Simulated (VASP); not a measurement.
# ScHg3 (P6_3/mmc) in VASP: a series of runs

ScHg3 is run at these levels: r2SCAN; tasks: single point.

All numbers are computed with VASP 6.6.1; they aren't measurements. Logs are shortened: lines on timing, memory, paths and dates and some standing lists are left out, and cuts for length are marked.

### Step 1. The cell of the first run

Symmetry: P6_3/mmc, No. 194, hexagonal system. The conventional cell has a = 6.420 Å, b = 6.420 Å, c = 4.817 Å, α = 90.00°, β = 90.00°, γ = 120.00°. Sc (site symmetry -6m2) has 12 Hg at 3.02 to 3.21 Å within 4.0 Å. Within 4.0 Å of Hg (site symmetry mm2) lie 4 Sc at 3.02 to 3.21 Å and 8 Hg at 3.06 to 3.26 Å.

### Step 2. Single point, r2SCAN

Input file POSCAR:

```
ScHg3
1.0
    6.4195847400      0.0000000000      0.0000000000
   -3.2097923700      5.5595234700      0.0000000000
    0.0000000000      0.0000000000      4.8168902300
Sc Hg
2 6
Direct
    0.3333333300      0.6666666700      0.2500000000
    0.6666666700      0.3333333300      0.7500000000
    0.8308056900      0.6616113800      0.2500000000
    0.1691943100      0.8308056900      0.7500000000
    0.3383886200      0.1691943100      0.2500000000
    0.1691943100      0.3383886200      0.7500000000
    0.8308056900      0.1691943100      0.2500000000
    0.6616113800      0.8308056900      0.7500000000
```

Input file INCAR.step1:

```
  PREC = Accurate
  ENCUT = 550
  ISMEAR = -1
  SIGMA = 0.1
  LREAL = False
  LASPH = True
  NELM = 120
  NBANDS = 57
  GGA = PE
  ALGO = Normal
  EDIFF = 1E-5
  LWAVE = True
  LCHARG = False
  GGA_COMPAT = False
```

Input file INCAR.step2:

```
  PREC = Accurate
  ENCUT = 550
  EDIFF = 1E-6
  ISMEAR = -1
  SIGMA = 0.1
  LREAL = False
  LASPH = True
  NELM = 120
  ALGO = Normal
  ISIF = 2
  LWAVE = False
  LCHARG = False
  METAGGA = R2SCAN
  LMIXTAU = True
  NBANDS = 57
  ISTART = 1
  GGA_COMPAT = False
```

Input file KPOINTS:

```
regular mesh
0
Gamma
  6 6 7
```

Potentials or basis: VASP PAW PBE potentials, release 64 (Sc_sv, Hg).

Started as:

```console
cat potpaw_PBE.64/Sc_sv/POTCAR potpaw_PBE.64/Hg/POTCAR > POTCAR
cp INCAR.step1 INCAR
mpirun -np 1 vasp_std > vasp.out
cp INCAR.step2 INCAR
mpirun -np 1 vasp_std > vasp.out
```

OUTCAR:

```text
PREC = Accurate
   ENCUT = 550
   EDIFF = 1E-6
   ISMEAR = -1
   LREAL = False
   LASPH = True
   NELM = 120
   ISIF = 2
   METAGGA = R2SCAN
   ISTART = 1

 ion  position               nearest neighbor table
   1  0.333  0.667  0.250-   4 3.02   4 3.02   8 3.02   8 3.02   6 3.02   6 3.02   3 3.21   5 3.21
                             7 3.21   7 3.21   3 3.21   5 3.21
   2  0.667  0.333  0.750-   7 3.02   7 3.02   5 3.02   5 3.02   3 3.02   3 3.02   6 3.21   8 3.21
                             4 3.21   4 3.21   6 3.21   8 3.21
   3  0.831  0.662  0.250-   2 3.02   2 3.02   8 3.06   4 3.06   4 3.06   8 3.06   5 3.16   7 3.16
                             1 3.21   1 3.21   7 3.26   5 3.26
   4  0.169  0.831  0.750-   1 3.02   1 3.02   3 3.06   3 3.06   5 3.06   5 3.06   8 3.16   6 3.16
                             2 3.21   2 3.21   8 3.26   6 3.26
   5  0.338  0.169  0.250-   2 3.02   2 3.02   6 3.06   6 3.06   4 3.06   4 3.06   7 3.16   3 3.16
                             1 3.21   1 3.21   7 3.26   3 3.26
   6  0.169  0.338  0.750-   1 3.02   1 3.02   7 3.06   5 3.06   5 3.06   7 3.06   8 3.16   4 3.16
                             2 3.21   2 3.21   4 3.26   8 3.26
   7  0.831  0.169  0.250-   2 3.02   2 3.02   6 3.06   6 3.06   8 3.06   8 3.06   5 3.16   3 3.16
                             1 3.21   1 3.21   5 3.26   3 3.26
   8  0.662  0.831  0.750-   1 3.02   1 3.02   3 3.06   3 3.06   7 3.06   7 3.06   4 3.16   6 3.16
                             2 3.21   2 3.21   4 3.26   6 3.26

  LATTYP: Found a hexagonal cell.
 ALAT       =     6.4195847400
 C/A-ratio  =     0.7503429622

  Lattice vectors:

 A1 = (   6.4195847400,   0.0000000000,   0.0000000000)
 A2 = (  -3.2097923700,   5.5595234700,   0.0000000000)
 A3 = (   0.0000000000,   0.0000000000,   4.8168902300)

Analysis of symmetry for initial positions (statically):
=====================================================================
 Subroutine PRICEL returns:
 Original cell was already a primitive cell.

 Routine SETGRP: Setting up the symmetry group for a
 hexagonal supercell.

 Subroutine GETGRP returns: Found 24 space group operations
 (whereof 12 operations were pure point group operations)
 out of a pool of 24 trial point group operations.

The static configuration has the point symmetry D_3d.
 The point group associated with its full space group is D_6h.

Analysis of symmetry for dynamics (positions and initial velocities):
=====================================================================
 Subroutine PRICEL returns:
 Original cell was already a primitive cell.

 Routine SETGRP: Setting up the symmetry group for a
 hexagonal supercell.

 Subroutine GETGRP returns: Found 24 space group operations
 (whereof 12 operations were pure point group operations)
 out of a pool of 24 trial point group operations.

The dynamic configuration has the point symmetry D_3d.
 The point group associated with its full space group is D_6h.

 Subroutine INISYM returns: Found 24 space group operations
 (whereof 12 operations are pure point group operations),
 and found     1 'primitive' translations

----------------------------------------------------------------------------------------

                                     Primitive cell

  volume of cell :     171.9140

  direct lattice vectors                    reciprocal lattice vectors
     6.419584740  0.000000000  0.000000000     0.155773316  0.089935766  0.000000000
    -3.209792370  5.559523470  0.000000000     0.000000000  0.179871531  0.000000000
     0.000000000  0.000000000  4.816890230     0.000000000  0.000000000  0.207602821

  length of vectors
     6.419584740  6.419584743  4.816890230     0.179871531  0.179871531  0.207602821

  position of ions in fractional coordinates (direct lattice)
     0.333333330  0.666666670  0.250000000
     0.666666670  0.333333330  0.750000000
     0.830805690  0.661611380  0.250000000
     0.169194310  0.830805690  0.750000000
     0.338388620  0.169194310  0.250000000
     0.169194310  0.338388620  0.750000000
     0.830805690  0.169194310  0.250000000
     0.661611380  0.830805690  0.750000000

  ion indices of the primitive-cell ions
   primitive index   ion index
                 1           1
                 2           2
                 3           3
                 4           4
                 5           5
                 6           6
                 7           7
                 8           8

----------------------------------------------------------------------------------------

 KPOINTS: regular mesh

Automatic generation of k-mesh.
 Grid dimensions read from file:
 generate k-points for:    6    6    7

 Generating k-lattice:

  Cartesian coordinates                     Fractional coordinates (reciprocal lattice)
     0.025962219  0.014989294  0.000000000     0.166666667  0.000000000  0.000000000
     0.000000000  0.029978589  0.000000000     0.000000000  0.166666667  0.000000000
[... 58 lines left out ...]
   ISMEAR =    -1;   SIGMA  =   0.10  broadening in eV -4-tet -1-fermi 0-gaus
   EFERMI_NEDOS =   21; number of points for ismear=-14 and -15
   IALGO  =     38    algorithm
   IMIX   =      4    mixing-type and parameters
     AMIX     =   0.40;   BMIX     =  1.00
     AMIX_MAG =   1.60;   BMIX_MAG =  1.00
  volume/ion in A,a.u.               =      21.49       145.02
  Fermi-wavevector in a.u.,A,eV,Ry     =   1.338691  2.529759 24.382916  1.792094
  Thomas-Fermi vector in A             =   2.467142
   LORBIT       =      0    0 simple, 1 ext, 2 COOP (PROOUT), +10 PAW based schemes
   METAGGA = R2SCAN    functional components
   LHFCALC =     F    Hartree Fock is set to
   AEXX    =    0.0000 exact exchange contribution
   IVDW    =     0    specifies the selected vdW correction
   LEPSILON=     F    determine dielectric tensor
   LRPA    =     F    only Hartree local field effects (RPA)
 non-spin polarized calculation
  energy-cutoff  :      550.00
  volume of cell :      171.91
 maximum number of plane-waves:      5054
 NGX is ok and might be reduce to    50
   NGX = 25   NGY = 25   NGZ = 19

 number of electron      93.9999999 magnetization

 Free energy of the ion-electron system (eV)
  ---------------------------------------------------
  ext. energy  EPLUGINS =         0.00000000
  ---------------------------------------------------
  free energy    TOTEN  =      -321.15134921 eV

  energy without entropy =     -321.01296857  energy(sigma->0) =     -321.08215889

 E-fermi :   4.1310     XC(G=0): -11.9588

 val. band max:        4.1283160410   @ k =   0.1667   0.1667   0.1429
 cond. band min:       4.1460543857   @ k =   0.5000   0.0000   0.2857
 fundamental gap:      0.0177383448
 Fermi energy:         4.1310107208

 k-point     1 :       0.0000    0.0000    0.0000
  band No.  band energies     occupation
      1     -48.4350      2.00000
      2     -48.4341      2.00000
      3     -26.1390      2.00000
      4     -26.1329      2.00000
      5     -26.0781      2.00000
      6     -26.0781      2.00000
[... 49 lines left out ...]
     56       6.4449      0.00000
     57       7.0293      0.00000

 k-point     2 :       0.1667    0.0000    0.0000
  band No.  band energies     occupation
      1     -48.4349      2.00000
      2     -48.4342      2.00000
      3     -26.1387      2.00000
      4     -26.1333      2.00000
      5     -26.0784      2.00000
      6     -26.0781      2.00000
[... 49 lines left out ...]
     56       6.7160      0.00000
     57       6.7349      0.00000

 k-point     3 :       0.3333    0.0000    0.0000
  band No.  band energies     occupation
      1     -48.4348      2.00000
      2     -48.4343      2.00000
      3     -26.1377      2.00000
      4     -26.1342      2.00000
      5     -26.0791      2.00000
      6     -26.0780      2.00000
[... 1194 lines left out ...]
      1     -48.4345      2.00000
      2     -48.4343      2.00000
      3     -26.1399      2.00000
      4     -26.1387      2.00000
      5     -26.0747      2.00000
      6     -26.0747      2.00000
[... 49 lines left out ...]
     56       6.1987      0.00000
     57       7.0045      0.00000

 k-point    24 :       0.3333    0.0000    0.4286
  band No.  band energies     occupation
      1     -48.4345      2.00000
      2     -48.4344      2.00000
      3     -26.1399      2.00000
      4     -26.1391      2.00000
      5     -26.0751      2.00000
      6     -26.0750      2.00000
[... 49 lines left out ...]
     56       6.2957      0.00000
     57       6.9184      0.00000

 [... further k-points ...]

------------------------ aborting loop because EDIFF is reached ----------------------------------------

  FORCE on cell =-STRESS in cart. coord.  units (eV):
  Direction    XX          YY          ZZ          XY          YZ          ZX
  --------------------------------------------------------------------------------------
  -------------------------------------------------------------------------------------
  Total        0.5026244      0.5026244      0.6539917      0.0000000     -0.0000000      0.0000000
  in kB        4.6842802      4.6842802      6.0949697      0.0000000     -0.0000000      0.0000000
  external PRESSURE =       5.1545100 kB  Pullay stress =       0.0000000 kB

 VOLUME and BASIS-vectors are now :
 -----------------------------------------------------------------------------
  energy-cutoff  :      550.00
  volume of cell :      171.91
      direct lattice vectors                 reciprocal lattice vectors
     6.419584740  0.000000000  0.000000000     0.155773316  0.089935766  0.000000000
    -3.209792370  5.559523470  0.000000000     0.000000000  0.179871531  0.000000000
     0.000000000  0.000000000  4.816890230     0.000000000  0.000000000  0.207602821

 POSITION                                       TOTAL-FORCE (eV/Angst)
 -----------------------------------------------------------------------------------
     -0.00000      3.70635      1.20422         0.000000     -0.000000      0.000000
      3.20979      1.85317      3.61267         0.000000     -0.000000      0.000000
      3.20979      3.67824      1.20422         0.000000     -0.003624     -0.000000
     -1.58056      4.61888      3.61267         0.003139     -0.001812     -0.000000
      1.62924      0.94064      1.20422         0.003139      0.001812      0.000000
      0.00000      1.88128      3.61267         0.000000      0.003624      0.000000
      4.79035      0.94064      1.20422        -0.003139      0.001812      0.000000
      1.58056      4.61888      3.61267        -0.003139     -0.001812      0.000000
 -----------------------------------------------------------------------------------
    total drift:                               -0.000022      0.000013      0.000000

  FREE ENERGIE OF THE ION-ELECTRON SYSTEM (eV)
  ---------------------------------------------------
  free  energy   TOTEN  =      -321.1513492109 eV

  energy  without entropy=     -321.0129685745  energy(sigma->0) =     -321.08215889
```

Wall time 17 min (1 thread of Intel Xeon Platinum 8488C (Sapphire Rapids), shared host); peak memory 0.49 GiB.

What came out:

| Item | Value |
| --- | --- |
| Free energy | -321.1513 eV |
| Pressure | 0.5 GPa |
| Largest force | 0.004 eV/Å |
| Band gap on the k mesh | zero (bands 47 and 48 overlap by 1.98 eV) |

Forces in eV/Å, atoms in the order of the input:
```
Sc   0.000  0.000  0.000
Sc   0.000  0.000  0.000
Hg   0.000 -0.004  0.000
Hg   0.003 -0.002  0.000
Hg   0.003  0.002  0.000
Hg   0.000  0.004  0.000
Hg  -0.003  0.002  0.000
Hg  -0.003 -0.002  0.000
```

Caveat: the PAW data sets were made with another functional, which shifts forces and pressure a little; spin-orbit coupling is left out, which moves the levels of the heavy elements.

### Step 3. Single point, r2SCAN

This run uses another cell than the first one, of 20.20 Å³/atom.

Input file POSCAR:

```
ScHg3
1.0
    6.2885360331      0.0000000029      0.0000000000
   -3.1442680191      5.4460319559      0.0000000000
    0.0000000000      0.0000000000      4.7185587600
Sc Hg
2 6
Direct
    0.3333333333      0.6666666667      0.2500000000
    0.6666666667      0.3333333333      0.7500000000
    0.8311141115      0.6622282230      0.2500000000
    0.1688858885      0.8311141115      0.7500000000
    0.3377717770      0.1688858885      0.2500000000
    0.1688858885      0.3377717770      0.7500000000
    0.8311141115      0.1688858885      0.2500000000
    0.6622282230      0.8311141115      0.7500000000
```

Input file INCAR.step1:

```
  ALGO = Normal
  EDIFF = 1E-4
  ENCUT = 520
  GGA = PE
  ISMEAR = -1
  LASPH = T
  LCHARG = F
  LREAL = F
  LWAVE = T
  NBANDS = 57
  NELM = 100
  PREC = Accurate
  SIGMA = 0.1
```

Input file INCAR.step2:

```
  ALGO = Normal
  EDIFF = 1E-6
  ENCUT = 520
  ISIF = 2
  ISMEAR = -1
  ISTART = 1
  LASPH = T
  LCHARG = F
  LMIXTAU = T
  LREAL = F
  LWAVE = F
  METAGGA = R2SCAN
  NBANDS = 57
  NELM = 100
  PREC = Accurate
  SIGMA = 0.1
```

Input file KPOINTS:

```
k-points
0
Gamma
  6 6 7
```

Potentials or basis: VASP PAW PBE potentials, release 64 (Sc_sv, Hg).

Started as:

```console
cat potpaw_PBE.64/Sc_sv/POTCAR potpaw_PBE.64/Hg/POTCAR > POTCAR
cp INCAR.step1 INCAR
mpirun -np 1 vasp_std > vasp.out
cp INCAR.step2 INCAR
mpirun -np 1 vasp_std > vasp.out
```

Wall time 7.9 min (1 thread of Intel Xeon 6975P-C (Granite Rapids), shared host); peak memory 0.43 GiB.

It converged, with:

| Item | Value |
| --- | --- |
| Free energy | -320.9425 eV |
| Pressure | 6.2 GPa |
| Largest force | 0.007 eV/Å |
| Band gap on the k mesh | zero (bands 47 and 48 overlap by 2.17 eV) |

Forces in eV/Å, atoms in the order of the input:
```
Sc   0.000  0.000  0.000
Sc   0.000  0.000  0.000
Hg   0.000 -0.007  0.000
Hg   0.006 -0.003  0.000
Hg   0.006  0.003  0.000
Hg   0.000  0.007  0.000
Hg  -0.006  0.003  0.000
Hg  -0.006 -0.003  0.000
```

Stress tensor (GPa, compression positive):
```
5.93 0.00 0.00
0.00 5.93 0.00
0.00 0.00 6.75
```

Levels at points of the mesh, in eV from the Fermi level:
| k point | band 43 | band 44 | band 45 | band 46 | band 47 | band 48 | band 49 | band 50 | band 51 | band 52 |
| --- | --- | --- | --- | --- | --- | --- | --- | --- | --- | --- |
| (0.00, 0.00, 0.00) | -3.31 | -3.31 | -2.90 | -1.54 | 0.77 | 0.77 | 1.14 | 1.14 | 1.69 | 2.03 |
| (0.50, 0.00, 0.00) | -1.21 | -1.09 | -0.77 | -0.40 | -0.34 | 0.24 | 0.61 | 1.02 | 1.60 | 1.85 |

Caveat: the cell stands under pressure; the PAW data sets were made with another functional, which shifts forces and pressure a little; spin-orbit coupling is left out, which moves the levels of the heavy elements.

### Step 4. Single point, r2SCAN

This run uses another cell than the first one, of 20.63 Å³/atom.

Input file POSCAR:

```
ScHg3
1.0
    6.3328229594      0.0000000000      0.0000000000
   -3.1664114797      5.4843855605      0.0000000000
    0.0000000000      0.0000000000      4.7517891400
Sc Hg
2 6
Direct
    0.3333333333      0.6666666667      0.2500000000
    0.6666666667      0.3333333333      0.7500000000
    0.8310265341      0.6620530682      0.2500000000
    0.1689734659      0.8310265341      0.7500000000
    0.3379469318      0.1689734659      0.2500000000
    0.1689734659      0.3379469318      0.7500000000
    0.8310265341      0.1689734659      0.2500000000
    0.6620530682      0.8310265341      0.7500000000
```

Input file INCAR.step1:

```
SYSTEM = ScHg3
PREC = Accurate ; ENCUT = 520
ISMEAR = -1 ; SIGMA = 0.1
LREAL = .FALSE. ; LASPH = .TRUE.
NELM = 100 ; NBANDS = 57
GGA = PE ; ALGO = Normal
EDIFF = 1E-4 ; LWAVE = .TRUE.
LCHARG = .FALSE.
```

Input file INCAR.step2:

```
SYSTEM = ScHg3
PREC = Accurate ; ENCUT = 520
EDIFF = 1E-6 ; ISMEAR = -1
SIGMA = 0.1 ; LREAL = .FALSE.
LASPH = .TRUE. ; NELM = 100
ALGO = Normal ; ISIF = 2
LWAVE = .FALSE. ; LCHARG = .FALSE.
METAGGA = R2SCAN ; LMIXTAU = .TRUE.
NBANDS = 57 ; ISTART = 1
```

Input file KPOINTS:

```
regular mesh
0
G
  6 6 7
  0 0 0
```

Started as:

```console
cat potpaw_PBE.64/Sc_sv/POTCAR potpaw_PBE.64/Hg/POTCAR > POTCAR
cp INCAR.step1 INCAR
mpirun -np 1 vasp_std > vasp.out
cp INCAR.step2 INCAR
mpirun -np 1 vasp_std > vasp.out
```

It took 8.4 min on 1 thread of Intel Xeon 6975P-C (Granite Rapids), shared host; peak memory 0.43 GiB.

The run converged. Its results:

```
Free energy            : -321.0539 eV
Pressure               : 4.0 GPa
Largest force          : 0.005 eV/Å
Band gap on the k mesh : zero (bands 47 and 48 overlap by 2.10 eV)
```

Forces in eV/Å, atoms in the order of the input:
```
Sc   0.000  0.000  0.000
Sc   0.000  0.000  0.000
Hg   0.000 -0.005  0.000
Hg   0.005 -0.003  0.000
Hg   0.005  0.003  0.000
Hg   0.000  0.005  0.000
Hg  -0.005  0.003  0.000
Hg  -0.005 -0.003  0.000
```

Stress tensor (GPa, compression positive):
```
3.86 0.00 0.00
0.00 3.86 0.00
0.00 0.00 4.42
```

Levels at points of the mesh, in eV from the Fermi level:
```csv
k point,band 43,band 44,band 45,band 46,band 47,band 48,band 49,band 50,band 51,band 52
"(0.00, 0.00, 0.00)",-3.28,-3.28,-2.81,-1.48,0.76,0.76,1.11,1.11,1.64,1.97
"(0.50, 0.00, 0.00)",-1.16,-1.10,-0.80,-0.39,-0.32,0.23,0.59,0.97,1.55,1.81
```

Caveat: the cell stands under pressure; the PAW data sets were made with another functional, which shifts forces and pressure a little; spin-orbit coupling is left out, which moves the levels of the heavy elements.

### Step 5. Summary

| cell | cutoff (eV) | gap on the mesh (eV) | pressure (GPa) | largest force (eV/Å) |
| --- | --- | --- | --- | --- |
| a = 6.420, b = 6.420, c = 4.817 Å, angles 90.0, 90.0, 120.0°, 8 atoms | 550 | none | 0.5 | - |
| a = 6.289, b = 6.289, c = 4.719 Å, angles 90.0, 90.0, 120.0°, 8 atoms | 520 | none | 6.2 | 0.01 |
| a = 6.333, b = 6.333, c = 4.752 Å, angles 90.0, 90.0, 120.0°, 8 atoms | 520 | none | 4.0 | 0.01 |

Alike in all rows: task single point; level r2SCAN; potentials or basis VASP PAW PBE potentials, release 64 (Sc_sv, Hg); no spin polarisation; k mesh 6 × 6 × 7; smearing fermi-dirac 0.1 eV.

Caveats: the PAW data sets were made with another functional, which shifts forces and pressure a little; spin-orbit coupling is left out, which moves the levels of the heavy elements; the cell stands under pressure (at least some runs).

Absolute energies hang on the potentials; compare differences alone.
